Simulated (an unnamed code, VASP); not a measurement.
**Zn11Si16O43 in two plane-wave programs**

Aim: how closely do two programs agree when they are given the same cell, functional and k mesh? Of the first pair: The structure shown is frame 25 of the unnamed code's trajectory.

Calculated with the unnamed code; plane waves, with VASP 6.6.1 beside it; PBEsol.

**1. The starting structure**

The cell holds 140 atoms: 32 Si, 22 Zn and 86 O. Its edges and angles: a = 12.245 Å, b = 12.245 Å, c = 12.245 Å, α = 90.0°, β = 90.0°, γ = 90.0°. As first built, before any earlier steps moved the atoms or strained the cell (in the runner's words): 140 atoms (32 Si, 22 Zn, 86 O) placed at random at 3.08 g/cm^3, melted at 4000 K for 10 ps at fixed volume with the Morse and Coulomb pair potential with partial charges (Pedone, Malavasi, Menziani, Cormack and Segre, J. Phys. Chem. B 110, 11780 (2006)). Quenched from 4000 K to 300 K at 50 K/ps and fixed volume, held 10 ps at zero pressure, then minimised at fixed cell.

**2. The unnamed code: dynamics, PBEsol**

The unnamed code runs on its default PAW (the set named soft_2) files.

One frame of this run of dynamics is then solved in both programs, so the motion causes no difference.

The input, input.yaml:

```yaml
crystal:
  lattice:
    - [12.24528, 0.0, 0.0]
    - [0.0, 12.24528, 0.0]
    - [0.0, 0.0, 12.24528]
  atoms:
    - { symbol: Si, position: [0.0999, 0.02325, 0.6879] }
    - { symbol: Si, position: [0.77795, 0.70374, 0.04334] }
    - { symbol: Si, position: [0.68118, 0.28292, 0.70627] }
    - { symbol: Si, position: [0.22772, 0.08714, 0.89836] }
    - { symbol: Si, position: [0.39918, 0.57818, 0.95534] }
    - { symbol: Si, position: [0.84353, 0.12564, 0.93377] }
    - { symbol: Si, position: [0.43111, 0.44977, 0.48727] }
    - { symbol: Si, position: [0.0904, 0.71712, 0.51365] }
    - { symbol: Si, position: [0.19997, 0.30897, 0.01607] }
    - { symbol: Si, position: [0.44592, 0.98886, 0.84637] }
    - { symbol: Si, position: [0.63805, 0.10231, 0.2624] }
    - { symbol: Si, position: [0.89722, 0.62881, 0.81913] }
    - { symbol: Si, position: [0.68032, 0.69752, 0.6941] }
    - { symbol: Si, position: [0.00181, 0.77136, 0.12722] }
    - { symbol: Si, position: [0.43749, 0.20596, 0.69806] }
    - { symbol: Si, position: [0.21364, 0.94017, 0.47102] }
    - { symbol: Si, position: [0.37054, 0.82882, 0.18734] }
    - { symbol: Si, position: [0.1052, 0.77017, 0.7585] }
    - { symbol: Si, position: [0.67617, 0.9894, 0.48089] }
    - { symbol: Si, position: [0.64576, 0.2734, 0.96618] }
    - { symbol: Si, position: [0.07425, 0.27155, 0.43573] }
    - { symbol: Si, position: [0.03151, 0.46247, 0.70138] }
    - { symbol: Si, position: [0.66138, 0.74333, 0.42903] }
    - { symbol: Si, position: [0.3494, 0.76306, 0.79492] }
    - { symbol: Si, position: [0.38229, 0.06799, 0.27841] }
    - { symbol: Si, position: [0.69382, 0.42508, 0.5085] }
    - { symbol: Si, position: [0.45615, 0.62443, 0.31737] }
    - { symbol: Si, position: [0.03321, 0.99938, 0.04356] }
    - { symbol: Si, position: [0.05382, 0.95198, 0.28806] }
    - { symbol: Si, position: [0.31778, 0.22114, 0.47636] }
[... 104 atom lines left out ...]
    - { symbol: O, position: [0.72146, 0.32489, 0.42565] }
    - { symbol: O, position: [0.0368, 0.82828, 0.2415] }
    - { symbol: O, position: [0.64064, 0.87359, 0.42496] }
    - { symbol: O, position: [0.36914, 0.93999, 0.25754] }
    - { symbol: O, position: [0.02103, 0.86947, 0.03836] }
    - { symbol: O, position: [0.3797, 0.47539, 0.60224] }
kpoints:
  mp_grid: { grid: [1, 1, 1] }
hamiltonian:
  xc: pbesol
scf:
  occupations: { method: gaussian, width: 0.025 }
output:
  forces: true
md:
  timestep: 1.0
  n_steps: 75
  ensemble: nve
  temperature: 400
  initial_velocities: maxwell_boltzmann
  seed: 8781
```

On the command line:

```sh
dft run input.yaml --threads 4 --pin off --max-ram 8192MiB --backend cpu --events-out ev --progress --plain --runs-dir out
```

Numbers of over 12 decimals in the logs are rounded to 6 here.

Output:

```text
Warning: md: disabling space-group detection — thermal motion breaks the input geometry's symmetry, so no spatial operation reduces the k-mesh or symmetrises the density; time reversal is kept, so that k and −k are solved as one point where they differ and the mesh holds both, and exact exchange and, on two spinor components, a DFT+U term hold to it where the run has them: on two components no moment then forms, and  [...]
Engine: dft, aarch64-unknown-linux-gnu
Pseudopotentials: kind: paw
Pseudopotential: Si, paw, valence charge 4, recommended cutoff 420 eV (normal), Si.paw
Pseudopotential: Zn, paw, valence charge 12, recommended cutoff 420 eV (normal), Zn.paw
Pseudopotential: O, paw, valence charge 6, recommended cutoff 420 eV (normal), O.paw
Functional definition: PBEsol
  exchange = pbesol_x
  correlation = pbesol_c
Crystal: 140 atoms, lattice volume = 1836.142 Å³
Basis set: ecut = 420 eV, 35825 PW (Γ), exchange–correlation on 180×180×180 points (8 copies of the dense FFT grid, shifted against one another)
Bands: 594, of which v1, the nominal top of the filled ones, is band 454 counted from 1 (453 counted from 0)
Symmetry: 1 space group operations
k-points: 1
Non-local potential: Si, projectors of the file, l = 0: 2, l = 1: 2, l = 2: 2
Non-local potential: Zn, projectors of the file, l = 0: 2, l = 1: 2, l = 2: 3, l = 3: 1
Non-local potential: O, projectors of the file, l = 0: 2, l = 1: 2, l = 2: 1
PAW form: soft (Blöchl's): semilocal exchange-correlation on the pseudo side does not see the compensation charge
PAW frozen core: Si, regenerated for the run's functional, and the local potential with it (the file was generated under x = pbe(κ = 0.804, μ = 0.219515), c = pbe(β = 0.066725))
PAW frozen core: Zn, regenerated for the run's functional, and the local potential with it (the file was generated under x = pbe(κ = 0.804, μ = 0.219515), c = pbe(β = 0.066725))
PAW frozen core: O, regenerated for the run's functional, and the local potential with it (the file was generated under x = pbe(κ = 0.804, μ = 0.219515), c = pbe(β = 0.066725))
PAW one-centre angular grid: Si, 110 points (default); XC on 64 Gauss nodes
PAW one-centre angular grid: Zn, 590 points (default); XC on 64 Gauss nodes
PAW one-centre angular grid: O, 110 points (default); XC on 64 Gauss nodes
Initial density: superposition of atomic densities (neutral atoms: chi_scale 0, normalization atom), corrected by the library's trained network
Initial wavefunctions: pseudopotential atomic-orbital guess
Functional: x = pbesol(κ = 0.804, μ = 0.123457), c = pbesol(β = 0.046)
SCF iter   1: F=—  HF=-140399.882483 eV  |F-HF|=—  |Δ(HF+E_count)|=         —  Δρ=1.25e-2  dr2=2.30e0  ethr=1.77e-3  ⟨swp⟩=6.0  Hψ=2593  notcnv=0  defer=46
preconditioner: auto → Resta (q_TF=auto, 2.426 Å⁻¹)  ε∞=4.1  [insulator: Δε(μ)=2.370 eV  Ē_g=14.794 eV  σ=0.025 eV  W_gap=1.00  n_scr=460 (ndim 8)  ℏωp=26.1 eV  f_vac=0.157  D(μ)=0.00/eV (n_scr^D=0)  ε∞_Penn≈4.1]
SCF iter   2: F=—  HF=-140399.215350 eV  |F-HF|=—  |Δ(HF+E_count)|=   6.67e-1  Δρ=1.92e-3  dr2=6.69e-2  ethr=2.53e-4  ⟨swp⟩=2.0  Hψ=1073  notcnv=0  defer=133
SCF iter   3: F=—  HF=-140399.210905 eV  |F-HF|=—  |Δ(HF+E_count)|=   4.44e-3  Δρ=9.41e-4  dr2=2.60e-2  ethr=7.37e-6  ⟨swp⟩=2.0  Hψ=849  notcnv=0  defer=133
SCF iter   4: F=—  HF=-140399.209864 eV  |F-HF|=—  |Δ(HF+E_count)|=   1.04e-3  Δρ=5.59e-4  dr2=5.90e-3  ethr=2.86e-6  ⟨swp⟩=2.0  Hψ=850  notcnv=0  defer=133
SCF iter   5: F=—  HF=-140399.208926 eV  |F-HF|=—  |Δ(HF+E_count)|=   9.37e-4  Δρ=1.57e-4  dr2=6.33e-4  ethr=6.50e-7  ⟨swp⟩=2.0  Hψ=844  notcnv=0  defer=133
SCF iter   6: F=—  HF=-140399.209134 eV  |F-HF|=—  |Δ(HF+E_count)|=   2.08e-4  Δρ=1.29e-4  dr2=2.56e-4  ethr=6.97e-8  ⟨swp⟩=2.0  Hψ=844  notcnv=0  defer=133
SCF iter   7: F=—  HF=-140399.209125 eV  |F-HF|=—  |Δ(HF+E_count)|=   8.96e-6  Δρ=2.59e-5  dr2=1.41e-5  ethr=2.82e-8  ⟨swp⟩=2.0  Hψ=844  notcnv=0  defer=133
SCF iter   8: F=—  HF=-140399.213490 eV  |F-HF|=—  |Δ(HF+E_count)|=   4.36e-3  Δρ=1.80e-5  dr2=5.72e-6  ethr=1.55e-9  ⟨swp⟩=2.0  Hψ=1040  notcnv=0  defer=133
SCF iter   9: F=—  HF=-140399.213493 eV  |F-HF|=—  |Δ(HF+E_count)|=   3.14e-6  Δρ=5.46e-6  dr2=5.88e-7  ethr=6.30e-10  ⟨swp⟩=2.0  Hψ=885  notcnv=0  defer=133
SCF iter  10: F=—  HF=-140399.213494 eV  |F-HF|=—  |Δ(HF+E_count)|=   6.96e-7  Δρ=3.32e-6  dr2=1.81e-7  ethr=1.10e-11  ⟨swp⟩=4.0  Hψ=1874  notcnv=0
[...]
SCF 76 converged in 9 iterations: F = -140398.298761 eV  dr2 = 4.00e-8
md step    75: t =    75.00 fs  T =   349.2 K  F+E_penalty+E_count = -140398.29876119 eV  E_kin = 6.273420 eV  conserved = -140392.02534144 eV  (9 SCF iters)
SCF converged after 9 iterations
Free energy (F): -140398.298761 eV
Harris-Foulkes:  -140398.298761 eV  (|F-HF|=8.76e-9)
Internal energy: -140398.298761 eV  (E = F + TS)
E sigma→0 (E₀):  -140398.298761 eV
Fermi energy:    5.375542 eV
--- Per-component energies (eV) ---
  E_band       = -2476.013820
  E_kinetic    = 19510.065994
  E_local      = -90065.093603  (includes V_loc(G=0)·N_el)
  E_nonlocal   = 18604.426373
  E_hartree    = 36143.720958
  E_xc         = -10998.002923
  E_vxc        = -10693.391543  (∫ρ·V_xc dr)
  E_paw        = -68638.658172  (= ΣΔE_a)
  E_vpaw       = -12119.671764  (= ΣTr[D̂ρ^β])
  E_aug_tail   = 0.208698  (compensation charges beyond the density's cutoff)
  E_ewald      = -44976.552596
  E_core_change = 21.586509  (= ΣΔE_core)
  E_smearing   = -0.000000  (= −TS)
  E_closure    = 0.000000  (closes the sum)
  Σ components = -140398.298761   (vs F -140398.298761, Δ=0.00e0)
--- Forces (eV/Å), atoms counted from 1 ---
  atom   1  Si    -2.14752564     2.52244662    -0.52288545
  atom   2  Si     1.14763798     1.03860734    -0.11074800
  atom   3  Si    -0.23799065    -0.15103585     0.24095503
  atom   4  Si     0.07025200     2.41831372    -0.28326467
  atom   5  Si    -0.52548279     2.07203212     0.63594226
  atom   6  Si    -1.24143964    -0.04253237    -0.22007096
  atom   7  Si    -0.64571907     1.61304911    -0.72430038
  atom   8  Si    -2.08235397     1.42556196    -1.19190769
  atom   9  Si     1.29031147    -0.00196740    -2.28932282
  atom  10  Si    -0.09297950    -0.30813432    -1.94566179
  atom  11  Si     1.89521680     0.97110769    -0.13436793
  atom  12  Si     0.17090527     1.25640309    -0.55970418
  atom  13  Si     0.04574779     0.53727781     1.74035975
  atom  14  Si    -2.09532817    -0.52374617    -0.02787858
  atom  15  Si    -0.96819420     1.11337437     0.80019456
  atom  16  Si     2.72249601    -0.44807686    -2.59102093
  atom  17  Si    -2.07839938     0.95449902     1.76368179
  atom  18  Si    -1.97568506    -0.22856424     1.27905457
  atom  19  Si    -2.04580359     1.46354946    -1.47787459
  atom  20  Si     1.31129107    -3.85878571    -0.36615711
  atom  21  Si     1.02142097    -0.04497252     1.40911592
  atom  22  Si    -1.25935944    -0.60923357    -0.67662628
  atom  23  Si    -0.74748568    -0.88649814    -0.79860985
  atom  24  Si     1.40364766     0.32079463     0.02608995
[...]
atom 133  O     -0.76033974     0.36138309    -0.13809128
  atom 134  O     -1.70084181    -0.25813049     0.47943210
  atom 135  O      0.10745871     0.80803683    -0.22858152
  atom 136  O     -0.01848007     1.24792094     1.25623449
  atom 137  O     -0.16335306     0.31154801    -0.35755711
  atom 138  O      0.54739728    -0.63359896    -0.49700872
  atom 139  O      0.44687752     0.43932016    -0.39850842
  atom 140  O     -0.82448480     0.20854451     1.82663662
  max |Σ_I F_I| component: 6.16e-5 eV/Å
--- MD trajectory: 75 steps, t = 0.0 → 75.0 fs ---
  final state: T = 349.2 K   F+E_penalty+E_count = -140398.29876119 eV   E_kin = 6.273420 eV
  conserved energy: peak-to-peak 6.698e-3 eV (4.784e-5 eV/atom) over 75.0 fs
```

Elapsed: 27 min, on 4 threads of Arm Neoverse V2, shared host; peak memory 3.3 GiB.

**3. VASP: single point, PBEsol, pair 1**

The same cell, functional, mesh and smearing now go to VASP, with its own data sets.

Lines of VASP's logs that name or quote its potential files are left out.

The input, INCAR:

```
SYSTEM = Zn11Si16O43
PREC = Accurate
ENCUT = 520
EDIFF = 1E-06
NELM = 120
ISMEAR = 0
SIGMA = 0.025
LREAL = Auto
ALGO = Normal
GGA = PS
NBANDS = 552
LORBIT = 11
LWAVE = .FALSE.
LCHARG = .FALSE.
ISIF = 2
LASPH = .TRUE.
GGA_COMPAT = .FALSE.
EFERMI = MIDGAP
```

The input, POSCAR:

```
Zn11Si16O43
1.0
   12.2452800000      0.0000000000      0.0000000000
    0.0000000000     12.2452800000      0.0000000000
    0.0000000000      0.0000000000     12.2452800000
Si Zn O
32 22 86
Direct
    0.0980622738      0.0189379091      0.6913357637
    0.7810274653      0.7009067984      0.0462463904
    0.6773875322      0.2827946768      0.7093182026
    0.2299008271      0.0819989416      0.9020618557
    0.4001133498      0.5793252584      0.9525384475
    0.8437210092      0.1292579672      0.9284393660
    0.4336119713      0.4586991886      0.4847255432
    0.0858616544      0.7230704402      0.5139122993
    0.1977659964      0.3077022330      0.0185295885
    0.4465149021      0.9888953131      0.8515689310
    0.6403201887      0.0964698235      0.2554290306
    0.8973253368      0.6192835117      0.8207897247
    0.6722181935      0.6985222061      0.7087628866
    0.0006043145      0.7736695282      0.1273796924
    0.4336446370      0.2099829485      0.6996001725
    0.2104076019      0.9409911411      0.4756036612
    0.3687788274      0.8268165367      0.1810085192
    0.1030111194      0.7641801576      0.7523551932
    0.6663792090      0.9867557132      0.4801115205
    0.6437255824      0.2751835809      0.9679403003
    0.0741346870      0.2673601584      0.4363150536
    0.0269736584      0.4617615930      0.6988080305
    0.6683473142      0.7426044974      0.4432728366
    0.3438957705      0.7605869364      0.7930157579
    0.3843848405      0.0663439301      0.2759757229
    0.6956884612      0.4231834633      0.5039411104
    0.4611327793      0.6336645630      0.3160973044
    0.0257813623      0.9896466230      0.0358995466
    0.0516035566      0.9463973057      0.2804917487
    0.3183920662      0.2276387310      0.4737580521
[... 104 atom lines left out ...]
    0.7266064965      0.3181715730      0.4293409379
    0.0459360668      0.8156612180      0.2487244065
    0.6385807429      0.8743777194      0.4140289156
    0.3654469314      0.9322367475      0.2765392053
    0.0245564005      0.8601191643      0.0242052448
    0.3808977827      0.4775880993      0.6067807351
```

The input, KPOINTS:

```
Automatic mesh
0
Gamma
1 1 1
0 0 0
```

Potentials, in the order of the species: Si, Zn and O (PBE family, release 64).

On the command line:

```sh
export OMP_NUM_THREADS=3
mpirun -np 1 vasp_gam
```

Output:

```text
[banner, memory and clock lines left out]
running    1 mpi-ranks, on    1 nodes
[...]
Offloading initialized ...    1 GPUs detected
[...]
|                                                                             |
|               ----> ADVICE to this user running VASP <----                  |
|                                                                             |
|     You enforced a specific xc type in the INCAR file but a different       |
|     [... a line on the potential file left out ...]
|     I HOPE YOU KNOW WHAT YOU ARE DOING!                                     |
|                                                                             |

 LDA part: xc-table for (Slater+PW92), standard interpolation
 POSCAR, INCAR and KPOINTS ok, starting setup
[...]
entering main loop
       N       E                     dE             d eps       ncg     rms          rms(c)
DAV:   1     0.157981301379E+05    0.15798E+05   -0.43694E+05  1104   0.202E+03
DAV:   2     0.213734125477E+04   -0.13661E+05   -0.13122E+05  1168   0.579E+02
DAV:   3    -0.833723521250E+03   -0.29711E+04   -0.28377E+04  1176   0.261E+02
DAV:   4    -0.110562128087E+04   -0.27190E+03   -0.26880E+03  1288   0.889E+01
[...]
DAV:  20    -0.982449426118E+03   -0.44999E-05   -0.18153E-04  1344   0.341E-02    0.182E-02
DAV:  21    -0.982449423520E+03    0.25977E-05   -0.22380E-05  1608   0.182E-02    0.847E-03
DAV:  22    -0.982449423865E+03   -0.34505E-06   -0.88549E-06  1488   0.128E-02
   1 F= -.98244942E+03 E0= -.98244942E+03  d E =0.000000E+00
```

Parts of OUTCAR (step 3):

```text
  Total      -31.5764590    -32.1939667    -38.4537011     -7.1706576    -11.6908635     -7.7050929
  in kB      -27.5529338    -28.0917576    -33.5538662     -6.2569604    -10.2011941     -6.7232970
  external PRESSURE =     -29.7328525 kB  Pullay stress =       0.0000000 kB

  FREE ENERGIE OF THE ION-ELECTRON SYSTEM (eV)
  ---------------------------------------------------
  free  energy   TOTEN  =      -982.4494238654 eV

  energy  without entropy=     -982.4494238654  energy(sigma->0) =     -982.44942387

[... 3 further parts left out ...]
[key lines of the parts left out:]
E-fermi :   2.5463
```

The run ends at a pressure of -2.97 GPa, with forces up to 3.5 eV/Å.

**4. Comparison**

Known differences besides the potentials themselves: the cutoff is 420 eV in the unnamed code and 520 eV in VASP (PREC = Accurate, projectors in real space); the unnamed code makes its cores anew for this functional, VASP keeps those of its PBE data sets. Total energies have different zeros and are not compared.

Forces on 9 of the 140 atoms, those with the largest forces and the largest differences (eV/Å; atoms numbered as in POSCAR):

```
atom        unnamed x, y, z           VASP x, y, z
 Si8  2.142, -2.049, -1.654  2.193, -2.113, -1.660
Si13   1.935, 0.305, -2.009   2.006, 0.289, -2.086
Si15  1.487, -2.080, -1.518  1.523, -2.183, -1.573
Si17    0.383, 1.105, 2.566    0.403, 1.119, 2.675
Si19   2.554, 0.830, -1.081   2.608, 0.873, -1.157
Si22    2.986, 0.784, 1.333    3.054, 0.816, 1.414
Si32   2.281, -0.504, 2.124   2.344, -0.494, 2.187
 O83   -0.352, 0.037, 0.059  -0.394, 0.120, -0.020
 O99   -0.316, 0.004, 0.026   -0.337, 0.068, 0.118
```

The forces differ by 34 meV/Å r.m.s., which is 4.0 % of the r.m.s. force of 0.850 eV/Å (both taken over all components).

**5. The unnamed code: dynamics, PBEsol**

One frame of this run of dynamics is then solved in both programs, so the motion causes no difference.

The structure compared here is frame 50 of the unnamed code's trajectory.

This is the run of step 2 again, met here at its other cell.

(Continued in part 2 of 2.)

[Lines on the potential files, build, host, timing and source positions are cut from VASP's logs without a mark.]

[Logs are printed without paths, hosts, clocks, repeated set-up lines and the standing remarks that a program may print on its own settings, such as how far it seeks lower states.]

[Hosts, paths, dates, database ids (printed as entryN), source tags and the programs' standing remarks are cut or masked in the printed files.]

[VASP runs that did not converge can be left out without a line of their own.]
